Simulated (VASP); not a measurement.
# Native point defects of B2O, part 8 of 8

Which native defect is cheapest in B2O, and how does that change with the growth condition? The start is a cell from a database of measured crystal structures.

VASP 6.6.1, plane waves and PAW; the level of theory is named at each step.

So far, formation energy of the neutral defect (eV): step 10 (energies of this defect, 53 atoms, defect vacancy, element B) -17.0; step 13 (energies of this defect, 54 atoms, defect substitution, element B) -18.4.

### Step 14. Relaxing the defect, 54 atoms, defect B on the O site

This step: PBEsol; plane waves and PAW (B, O) (VASP 6.6.1).

System of this step: B37O17. The cell holds 54 atoms: 37 B and 17 O. Cell: a = 7.673 Å, b = 7.673 Å, c = 8.700 Å, α = 90.0°, β = 90.0°, γ = 120.0°. It derives from B2O. Nearest the centre at fractional (0.111, 0.222, 0.662): B1 at 0.00 Å, B21 at 1.57 Å, B24 at 1.57 Å, B20 at 1.57 Å, O40 at 2.56 Å, O43 at 2.56 Å, O39 at 2.56 Å, O45 at 2.56 Å.

INCAR reads:

```
SYSTEM = B37O17
PREC = Normal
ENCUT = 400
EDIFF = 1E-05
NELM = 120
ISMEAR = 1
SIGMA = 0.2
LREAL = Auto
ALGO = Fast
GGA = PS
NBANDS = 144
LORBIT = 11
LWAVE = .FALSE.
LCHARG = .TRUE.
KPAR = 4
NCORE = 2
IBRION = 2
NSW = 50
ISIF = 2
EDIFFG = -0.03
POTIM = 0.4
MAXMIX = 40
ISYM = 2
```

POSCAR reads:

```
B37O17
1.0
    7.6734071169      0.0000000000      0.0000000000
   -3.8367035583      6.6453654969      0.0000000000
    0.0000000000      0.0000000000      8.7004516307
B O
37 17
Direct
    0.1111111100      0.2222222200      0.6617918100
    0.1111111100      0.2222222200      0.9703632100
    0.1111111100      0.5555555600      0.9703632100
    0.1111111100      0.8888888900      0.9703632100
    0.4444444400      0.2222222200      0.9703632100
    0.4444444400      0.5555555600      0.9703632100
    0.4444444400      0.8888888900      0.9703632100
    0.7777777800      0.2222222200      0.9703632100
    0.7777777800      0.5555555600      0.9703632100
    0.7777777800      0.8888888900      0.9703632100
    0.2222222200      0.1111111100      0.0296367900
    0.2222222200      0.4444444400      0.0296367900
    0.2222222200      0.7777777800      0.0296367900
    0.5555555600      0.1111111100      0.0296367900
    0.5555555600      0.4444444400      0.0296367900
    0.5555555600      0.7777777800      0.0296367900
    0.8888888900      0.1111111100      0.0296367900
    0.8888888900      0.4444444400      0.0296367900
    0.8888888900      0.7777777800      0.0296367900
    0.0000000000      0.0000000000      0.5997703100
    0.0000000000      0.3333333300      0.5997703100
    0.0000000000      0.6666666700      0.5997703100
    0.3333333300      0.0000000000      0.5997703100
    0.3333333300      0.3333333300      0.5997703100
    0.3333333300      0.6666666700      0.5997703100
    0.6666666700      0.0000000000      0.5997703100
    0.6666666700      0.3333333300      0.5997703100
    0.6666666700      0.6666666700      0.5997703100
    0.0000000000      0.0000000000      0.4002296900
    0.0000000000      0.3333333300      0.4002296900
    0.0000000000      0.6666666700      0.4002296900
    0.3333333300      0.0000000000      0.4002296900
    0.3333333300      0.3333333300      0.4002296900
    0.3333333300      0.6666666700      0.4002296900
    0.6666666700      0.0000000000      0.4002296900
    0.6666666700      0.3333333300      0.4002296900
    0.6666666700      0.6666666700      0.4002296900
    0.1111111100      0.5555555600      0.6617918100
    0.1111111100      0.8888888900      0.6617918100
    0.4444444400      0.2222222200      0.6617918100
    0.4444444400      0.5555555600      0.6617918100
    0.4444444400      0.8888888900      0.6617918100
    0.7777777800      0.2222222200      0.6617918100
    0.7777777800      0.5555555600      0.6617918100
    0.7777777800      0.8888888900      0.6617918100
    0.2222222200      0.1111111100      0.3382081900
    0.2222222200      0.4444444400      0.3382081900
    0.2222222200      0.7777777800      0.3382081900
    0.5555555600      0.1111111100      0.3382081900
    0.5555555600      0.4444444400      0.3382081900
    0.5555555600      0.7777777800      0.3382081900
    0.8888888900      0.1111111100      0.3382081900
    0.8888888900      0.4444444400      0.3382081900
    0.8888888900      0.7777777800      0.3382081900
```

KPOINTS reads:

```
Automatic mesh
0
Gamma
4 4 3
0 0 0
```

Potentials, in the order of the species: B and O (PBE family, release 64).

Run with:

```console
$ mpirun -np 8 vasp_std
```

Log:

```text
[banner, memory and clock lines left out]
running    8 mpi-ranks, on    1 nodes
[...]
[... a notice as in an earlier step ...]

 LDA part: xc-table for (Slater+PW92), standard interpolation
 POSCAR, INCAR and KPOINTS ok, starting setup
[...]
entering main loop
       N       E                     dE             d eps       ncg     rms          rms(c)
DAV:   1     0.779157593678E+03    0.77916E+03   -0.93512E+04  2592   0.113E+03
DAV:   2    -0.331266963359E+03   -0.11104E+04   -0.10506E+04  3216   0.269E+02
DAV:   3    -0.400382948356E+03   -0.69116E+02   -0.67766E+02  3016   0.662E+01
DAV:   4    -0.401574434091E+03   -0.11915E+01   -0.11861E+01  3088   0.889E+00
[...]
RMM:  13    -0.368265025475E+03    0.16008E-03   -0.10255E-03  2628   0.632E-02    0.417E-02
RMM:  14    -0.368265006712E+03    0.18763E-04   -0.28648E-04  2674   0.340E-02    0.117E-02
RMM:  15    -0.368265016328E+03   -0.96156E-05   -0.64306E-05  2132   0.144E-02
   1 F= -.36826502E+03 E0= -.36827519E+03  d E =-.368265E+03
[... from here on, the cycles between the ionic steps are left out ...]
   2 F= -.36909455E+03 E0= -.36909479E+03  d E =-.829531E+00
   5 F= -.36932189E+03 E0= -.36931752E+03  d E =-.227196E+00
   9 F= -.36998039E+03 E0= -.36998944E+03  d E =-.513290E+00
  13 F= -.37154289E+03 E0= -.37153880E+03  d E =-.207580E+01
  17 F= -.37166851E+03 E0= -.37166677E+03  d E =-.105659E+00
  21 F= -.37321740E+03 E0= -.37321989E+03  d E =-.154889E+01
  25 F= -.37547984E+03 E0= -.37548660E+03  d E =-.381134E+01
  29 F= -.37853506E+03 E0= -.37851464E+03  d E =-.166259E+01
  33 F= -.38078188E+03 E0= -.38076975E+03  d E =-.215119E+01
  37 F= -.38172274E+03 E0= -.38172510E+03  d E =-.431930E+00
  41 F= -.38283141E+03 E0= -.38282903E+03  d E =-.699738E+00
  45 F= -.38407321E+03 E0= -.38406802E+03  d E =-.370005E+00
  49 F= -.38505832E+03 E0= -.38505783E+03  d E =-.132498E+00
  50 F= -.38506987E+03 E0= -.38506989E+03  d E =-.144049E+00
[...]
```

Elapsed: 19 min, on 8 MPI ranks of Intel Xeon 6975P-C (Granite Rapids), shared host; peak memory 2.6 GiB.

Parts of OUTCAR (step 14):

```text
 k-point     1 :       0.0000    0.0000    0.0000
  band No.  band energies     occupation
    ...
    103       3.4014      2.00000
    104       4.4705      2.00000
    105       4.5098      2.00001
    106       4.5098      2.00001
    107       5.0372      2.03674
    108       5.8868     -0.00003
    109       5.8868     -0.00003
    110       5.9553     -0.00000
    111       6.8126     -0.00000
    112       6.8126     -0.00000
    ...

  Total      -41.6686982    -41.6686982      9.9830506     -0.0000000      0.0000000     -0.0000000
  in kB     -150.4775132   -150.4775132     36.0516333     -0.0000000      0.0000000     -0.0000000
  external PRESSURE =     -88.3011310 kB  Pullay stress =       0.0000000 kB

 POSITION                                       TOTAL-FORCE (eV/Angst)
 -----------------------------------------------------------------------------------
      0.00000      1.47675      5.61502         0.000000      0.000000      0.293202
      0.00000      1.47675      7.19548         0.000000      0.000000      0.013775
     -1.38300      3.32008      0.17420         0.021214     -0.265735      0.128975
     -2.93183      6.00274      0.17420        -0.219526      0.151239      0.128975
      2.28787      1.75279      0.17420        -0.240740      0.114495      0.128975
      1.38300      3.32008      0.17420        -0.021214     -0.265735      0.128975
     -0.00000      5.90699      8.61995         0.000000      0.000000      0.169335
      5.38554      1.75279      0.17420         0.240740      0.114495      0.128975
      3.83670      3.69187      7.30643         0.000000      0.000000     -0.962007
      2.93183      6.00274      0.17420         0.219526      0.151239      0.128975
      0.84388      0.98953      8.67280        -0.104596      0.060389      0.285414
      0.00000      2.45117      8.67280        -0.000000     -0.120777      0.285414
     -1.50911      5.03571      0.11518         0.505191      0.291672      0.137617
      3.83670      1.00420      0.11518        -0.000000     -0.583344      0.137617
[...]
-----------------------------------------------------------------------------------
    total drift:                               -0.000047     -0.000260      0.017385

  FREE ENERGIE OF THE ION-ELECTRON SYSTEM (eV)
  ---------------------------------------------------
  free  energy   TOTEN  =      -385.0698658105 eV

  energy  without entropy=     -385.0699422991  energy(sigma->0) =     -385.06989131

[... 8 parts as in an earlier step ...]

[... 11 further parts left out ...]
[key lines of the parts left out:]
E-fermi :   5.2261
```

Step by step (22 of 50):

```csv
step,energy less that of the first step (eV),largest force (eV/Å)
1,0.0000,1.9019
3,-0.8297,1.1406
6,-1.1857,1.0988
8,-1.3130,1.2763
10,-2.6204,2.6325
13,-3.2779,3.7707
15,-3.2978,3.6831
17,-3.4035,3.7990
20,-4.1383,3.6599
22,-6.3014,2.8811
24,-7.1814,3.4908
27,-8.6074,6.7007
29,-10.2700,4.2288
31,-11.1976,2.4097
34,-12.9220,1.1870
36,-13.3129,1.1397
38,-13.6989,1.6488
41,-14.5664,2.1676
43,-15.4094,2.2652
45,-15.8082,2.1805
48,-16.6608,1.2465
50,-16.8048,0.9620
```

The atoms that moved most (Å):

```csv
atom,dx,dy,dz,length
B2,0.000,0.000,-1.247,1.247
B9,0.000,0.000,-1.136,1.136
B18,-0.432,0.249,-0.362,0.617
B15,0.432,0.249,-0.362,0.617
B19,0.000,-0.499,-0.362,0.617
B10,0.374,0.096,0.432,0.579
B4,-0.374,0.096,0.432,0.579
B3,-0.104,-0.372,0.432,0.579
```

The run used up its steps with a largest force of 0.96 eV/Å at its last finished step, so it is continued.

### Step 15. Going on with the relaxation, 54 atoms, defect B on the O site

INCAR: that of step 14 with these lines changed.

```diff
@@ -20,3 +20,3 @@
 EDIFFG = -0.03
-POTIM = 0.4
+POTIM = 0.25
 MAXMIX = 40
```

POSCAR reads:

```
B37O17
1.0
    7.6734071169      0.0000000000      0.0000000000
   -3.8367035583      6.6453654969      0.0000000000
    0.0000000000      0.0000000000      8.7004516307
B O
37 17
Direct
    0.1111111100      0.2222222200      0.6453710474
    0.1111111100      0.2222222200      0.8270236019
    0.0695715844      0.4996079176      0.0200217666
    0.0695715844      0.9032970068      0.0200217666
    0.4300363232      0.2637617456      0.0200217666
    0.4300363232      0.4996079176      0.0200217666
    0.4444444400      0.8888888900      0.9907474370
    0.8337254224      0.2637617456      0.0200217666
    0.7777777800      0.5555555600      0.8397763168
    0.8337254224      0.9032970068      0.0200217666
    0.1844273453      0.1489059847      0.9968219161
    0.1844273453      0.3688546906      0.9968219161
    0.1822211271      0.7577772335      0.0132385018
    0.5755561065      0.1511122029      0.0132385018
    0.6306349478      0.4819841339      0.9880026533
    0.5755561065      0.7577772335      0.0132385018
    0.9644786394      0.1489059847      0.9968219161
    0.8513491961      0.4819841339      0.9880026533
    0.8513491961      0.7026983922      0.9880026533
    0.9910992789      0.9821985577      0.6097422431
    0.9910992789      0.3422340511      0.6097422431
    0.0135493571      0.6734413486      0.6019788627
    0.3334284023      0.9999049277      0.6086582625
    0.3511347723      0.3422340511      0.6097422431
    0.3334284023      0.6668568145      0.6086582625
    0.6664765255      0.9999049277      0.6086582625
    0.6598919914      0.3197839729      0.6019788627
    0.6598919914      0.6734413486      0.6019788627
    0.9990804785      0.9981609571      0.4077754155
    0.9990804785      0.3342528515      0.4077754155
    0.9983492469      0.6658412935      0.4042037006
    0.3330714657      0.0002618643      0.4092883228
    0.3351723729      0.3342528515      0.4077754155
    0.3330714657      0.6661429414      0.4092883228
    0.6671903986      0.0002618643      0.4092883228
    0.6674920465      0.3349840831      0.4042037006
    0.6674920465      0.6658412935      0.4042037006
    0.1105898784      0.5656403595      0.6680701012
    0.1105898784      0.8782828589      0.6680701012
    0.4550504711      0.2227434516      0.6680701012
    0.4550504711      0.5656403595      0.6680701012
    0.4444444400      0.8888888900      0.6670688892
    0.7676929805      0.2227434516      0.6680701012
    0.7777777800      0.5555555600      0.6719959369
    0.7676929805      0.8782828589      0.6680701012
    0.2215689389      0.1117643911      0.3497716100
    0.2215689389      0.4431378778      0.3497716100
    0.2221712388      0.7777522894      0.3464478715
    0.5555810506      0.1111620912      0.3464478715
    0.5568238117      0.4450785659      0.3405591616
    0.5555810506      0.7777522894      0.3464478715
    0.8901954522      0.1117643911      0.3497716100
    0.8882547641      0.4450785659      0.3405591616
    0.8882547641      0.7765095283      0.3405591616
```

KPOINTS is that of step 14.

Run with:

```console
$ mpirun -np 8 vasp_std
```

Log:

```text
[... set-up lines as in an earlier step ...]
 entering main loop
       N       E                     dE             d eps       ncg     rms          rms(c)
DAV:   1     0.785852560015E+03    0.78585E+03   -0.93479E+04  2592   0.113E+03
DAV:   2    -0.337735757160E+03   -0.11236E+04   -0.10674E+04  3168   0.271E+02
DAV:   3    -0.408861895961E+03   -0.71126E+02   -0.70109E+02  3088   0.675E+01
DAV:   4    -0.410159055865E+03   -0.12972E+01   -0.12915E+01  3152   0.916E+00
[...]
RMM:  14    -0.385069880826E+03    0.17523E-03   -0.53509E-04  2596   0.547E-02    0.388E-02
RMM:  15    -0.385069874432E+03    0.63945E-05   -0.40762E-04  2614   0.457E-02    0.167E-02
RMM:  16    -0.385069871869E+03    0.25632E-05   -0.35156E-05  1925   0.136E-02
   1 F= -.38506987E+03 E0= -.38506988E+03  d E =-.385070E+03
[... from here on, the cycles between the ionic steps are left out ...]
   2 F= -.38513129E+03 E0= -.38512889E+03  d E =-.614135E-01
   4 F= -.38517960E+03 E0= -.38517432E+03  d E =-.470563E-01
   7 F= -.38528681E+03 E0= -.38527682E+03  d E =-.954593E-01
  10 F= -.38538958E+03 E0= -.38538073E+03  d E =-.270991E-01
  13 F= -.38545590E+03 E0= -.38544615E+03  d E =-.934186E-01
  16 F= -.38553292E+03 E0= -.38552380E+03  d E =-.272704E-01
  19 F= -.38556769E+03 E0= -.38556124E+03  d E =-.294229E-01
  22 F= -.38561161E+03 E0= -.38560788E+03  d E =-.133377E-01
  25 F= -.38562914E+03 E0= -.38562576E+03  d E =-.159358E-01
  28 F= -.38564180E+03 E0= -.38563863E+03  d E =-.508809E-02
  31 F= -.38565226E+03 E0= -.38564925E+03  d E =-.833614E-02
  34 F= -.38566972E+03 E0= -.38566747E+03  d E =-.644625E-02
  37 F= -.38567894E+03 E0= -.38567785E+03  d E =-.621062E-02
  40 F= -.38568359E+03 E0= -.38568365E+03  d E =-.452510E-02
  43 F= -.38568708E+03 E0= -.38568797E+03  d E =-.974774E-03
  44 F= -.38568710E+03 E0= -.38568799E+03  d E =-.999466E-03
  45 F= -.38568755E+03 E0= -.38568833E+03  d E =-.445099E-03
 trial-energy change:   -0.000445  1 .order   -0.000446   -0.000737   -0.000155
 step:   1.4986(harm=  1.4986)  dis= 0.00151  next Energy=  -385.687571 (dE=-0.467E-03)
 reached required accuracy - stopping structural energy minimisation
```

Wall time 14 min (8 MPI ranks); peak memory 2.6 GiB.

OUTCAR, selected parts (step 15):

```text
  Total      -47.4309814    -47.4309814      9.9203541     -0.0000000      0.0000000      0.0000000
  in kB     -171.2867557   -171.2867557     35.8252183     -0.0000000      0.0000000      0.0000000
  external PRESSURE =    -102.2494310 kB  Pullay stress =       0.0000000 kB

 POSITION                                       TOTAL-FORCE (eV/Angst)
 -----------------------------------------------------------------------------------
      0.00000      1.47675      6.01875         0.000000      0.000000      0.004878
      0.00000      1.47675      7.60162         0.000000     -0.000000     -0.020397
     -1.39127      3.31682      0.23029        -0.001522     -0.007064     -0.007816
     -2.93878      5.99720      0.23029        -0.006878      0.002214     -0.007816
      2.28919      1.76158      0.23029        -0.005356      0.004850     -0.007816
      1.39127      3.31682      0.23029         0.001522     -0.007064     -0.007816
     -0.00000      5.90699      8.46612         0.000000     -0.000000     -0.015533
      5.38422      1.76158      0.23029         0.005356      0.004850     -0.007816
      3.83670      3.69187      7.15968         0.000000     -0.000000     -0.001589
      2.93878      5.99720      0.23029         0.006878      0.002214     -0.007816
      0.84993      0.98604      0.50112         0.012930     -0.007465     -0.023674
      0.00000      2.45816      0.50112         0.000000      0.014931     -0.023674
     -1.49613      5.04320      0.04153         0.015758      0.009098      0.001880
      3.83670      0.98921      0.04153        -0.000000     -0.018196      0.001880
[...]
-----------------------------------------------------------------------------------
    total drift:                               -0.000124     -0.001375     -0.000208

  FREE ENERGIE OF THE ION-ELECTRON SYSTEM (eV)
  ---------------------------------------------------
  free  energy   TOTEN  =      -385.6875490338 eV

  energy  without entropy=     -385.6898971281  energy(sigma->0) =     -385.68833173

[... 3 parts as in an earlier step ...]

[... 1 further part left out ...]
[key lines of the parts left out:]
E-fermi :   4.8356
```

The steps of the relaxation (22 of 45):

```csv
step,energy less that of the first step (eV),largest force (eV/Å)
1,0.0000,0.9616
3,-0.0627,0.8035
5,-0.1215,0.3763
7,-0.2169,0.7786
9,-0.2926,0.7417
11,-0.3736,0.4380
14,-0.4323,0.2722
16,-0.4630,0.2647
18,-0.4882,0.1911
20,-0.5169,0.1698
22,-0.5417,0.2584
24,-0.5558,0.2535
26,-0.5668,0.1803
28,-0.5719,0.1486
30,-0.5783,0.1288
32,-0.5867,0.1308
35,-0.6029,0.2743
37,-0.6091,0.1315
39,-0.6126,0.0738
41,-0.6159,0.0669
43,-0.6172,0.0940
45,-0.6177,0.0280
```

The atoms that moved most (Å):

```csv
atom,dx,dy,dz,length
B11,0.006,-0.003,0.529,0.529
B12,0.000,0.007,0.529,0.529
B17,-0.006,-0.003,0.529,0.529
B2,0.000,0.000,0.406,0.406
B1,0.000,0.000,0.404,0.404
B18,0.035,-0.020,-0.177,0.182
B19,0.000,0.041,-0.177,0.182
B15,-0.035,-0.020,-0.177,0.182
```

The run ended after 45 ionic steps, 0.618 eV below its first step, once the forces on the free atoms met EDIFFG = -0.03.

The 3 first neighbours (B) lie 1.57 Å from the site in the perfect crystal and 1.67 Å on average from the atom on it after the relaxation (+6.5 %).

### Step 16. Energies of this defect, 54 atoms, defect substitution, element O

This step: point defect, PBEsol; plane waves and PAW (VASP 6.6.1).

This step runs nothing: it gathers the runs above.

Formation energy:

```csv
formation energy (eV),largest move (Å)
-10.97,1.283
```

E_f is E(defect cell) less E(perfect cell), corrected for the atoms exchanged with their references.

References, in eV an atom: B -7.038 (crystal R-3m) and O -5.126 (O2 molecule). They were run at the supercell's cutoff and functional, without U, and count both elements from their own phases.

The formation energy is -10.966 eV, and the largest move of an atom 1.28 Å.

### Step 17. All defects in both limits

This step: native point defects, PBEsol; plane waves and PAW (VASP 6.6.1).

Derived from the runs above.

Neutral cells; the limits come from the host's formation enthalpy alone. Formation energies:

```csv
defect,charge,"formation energy, O-rich (eV)","formation energy, B-rich (eV)"
B vacancy,0,-17.77,-17.02
O on the B site,0,-19.2,-16.93
B on the O site,0,-10.21,-12.48
```

### Step 18. Summary of results

| Item | Value |
| --- | --- |
| host formation enthalpy | -0.503 eV/atom |

What this shows: Among the defects with a result, in the O-rich limit the cheapest defect is the O on the B site, at -19.20 eV. A negative value means that the stoichiometric crystal is not stable at this limit, which then lies outside its range. Among the defects with a result, in the B-rich limit the cheapest defect is the B vacancy, at -17.02 eV, with the O on the B site only 0.09 eV above it. A negative value means that the stoichiometric crystal is not stable at this limit, which then lies outside its range. Since the cheapest defect costs less than nothing in every limit, and so at each composition between, this host cell isn't stable at this level, or its structure gives way in the defect's cell. Not obtained, since the runs crashed, ran out of time or did not converge: O vacancy, charge 0. They are missing from the ranking and may lie lower. The supercell of 54 atoms is small. Potential shifts are not applied, only the charges listed were run, and a negative energy means that the Fermi level can't reach that place or the limit lies outside the host's range, or that the host's structure gives way. Each defect was run on one site, no other kinds were tried, and all belong to one structure, the phase of space group P-3m1. Semilocal functionals overbind O2, which shifts every energy that exchanges oxygen. The limits are set by the pure elements; where other compounds of the two lie between, the true range is narrower and the order of defects can differ.

[Lines on the potential files, build, host, timing and source positions are cut from VASP's logs without a mark.]

[Logs are printed without paths, hosts, clocks, repeated set-up lines and the standing remarks that a program may print on its own settings, such as how far it seeks lower states.]

[Hosts, paths, dates, database ids (printed as entryN), source tags and the programs' standing remarks are cut or masked in the printed files.]

[In band tables of VASP the shares of atoms and orbitals are scaled to a sum of 1 inside the atoms' spheres.]

[Runs that stopped without an error message from VASP are left out.]
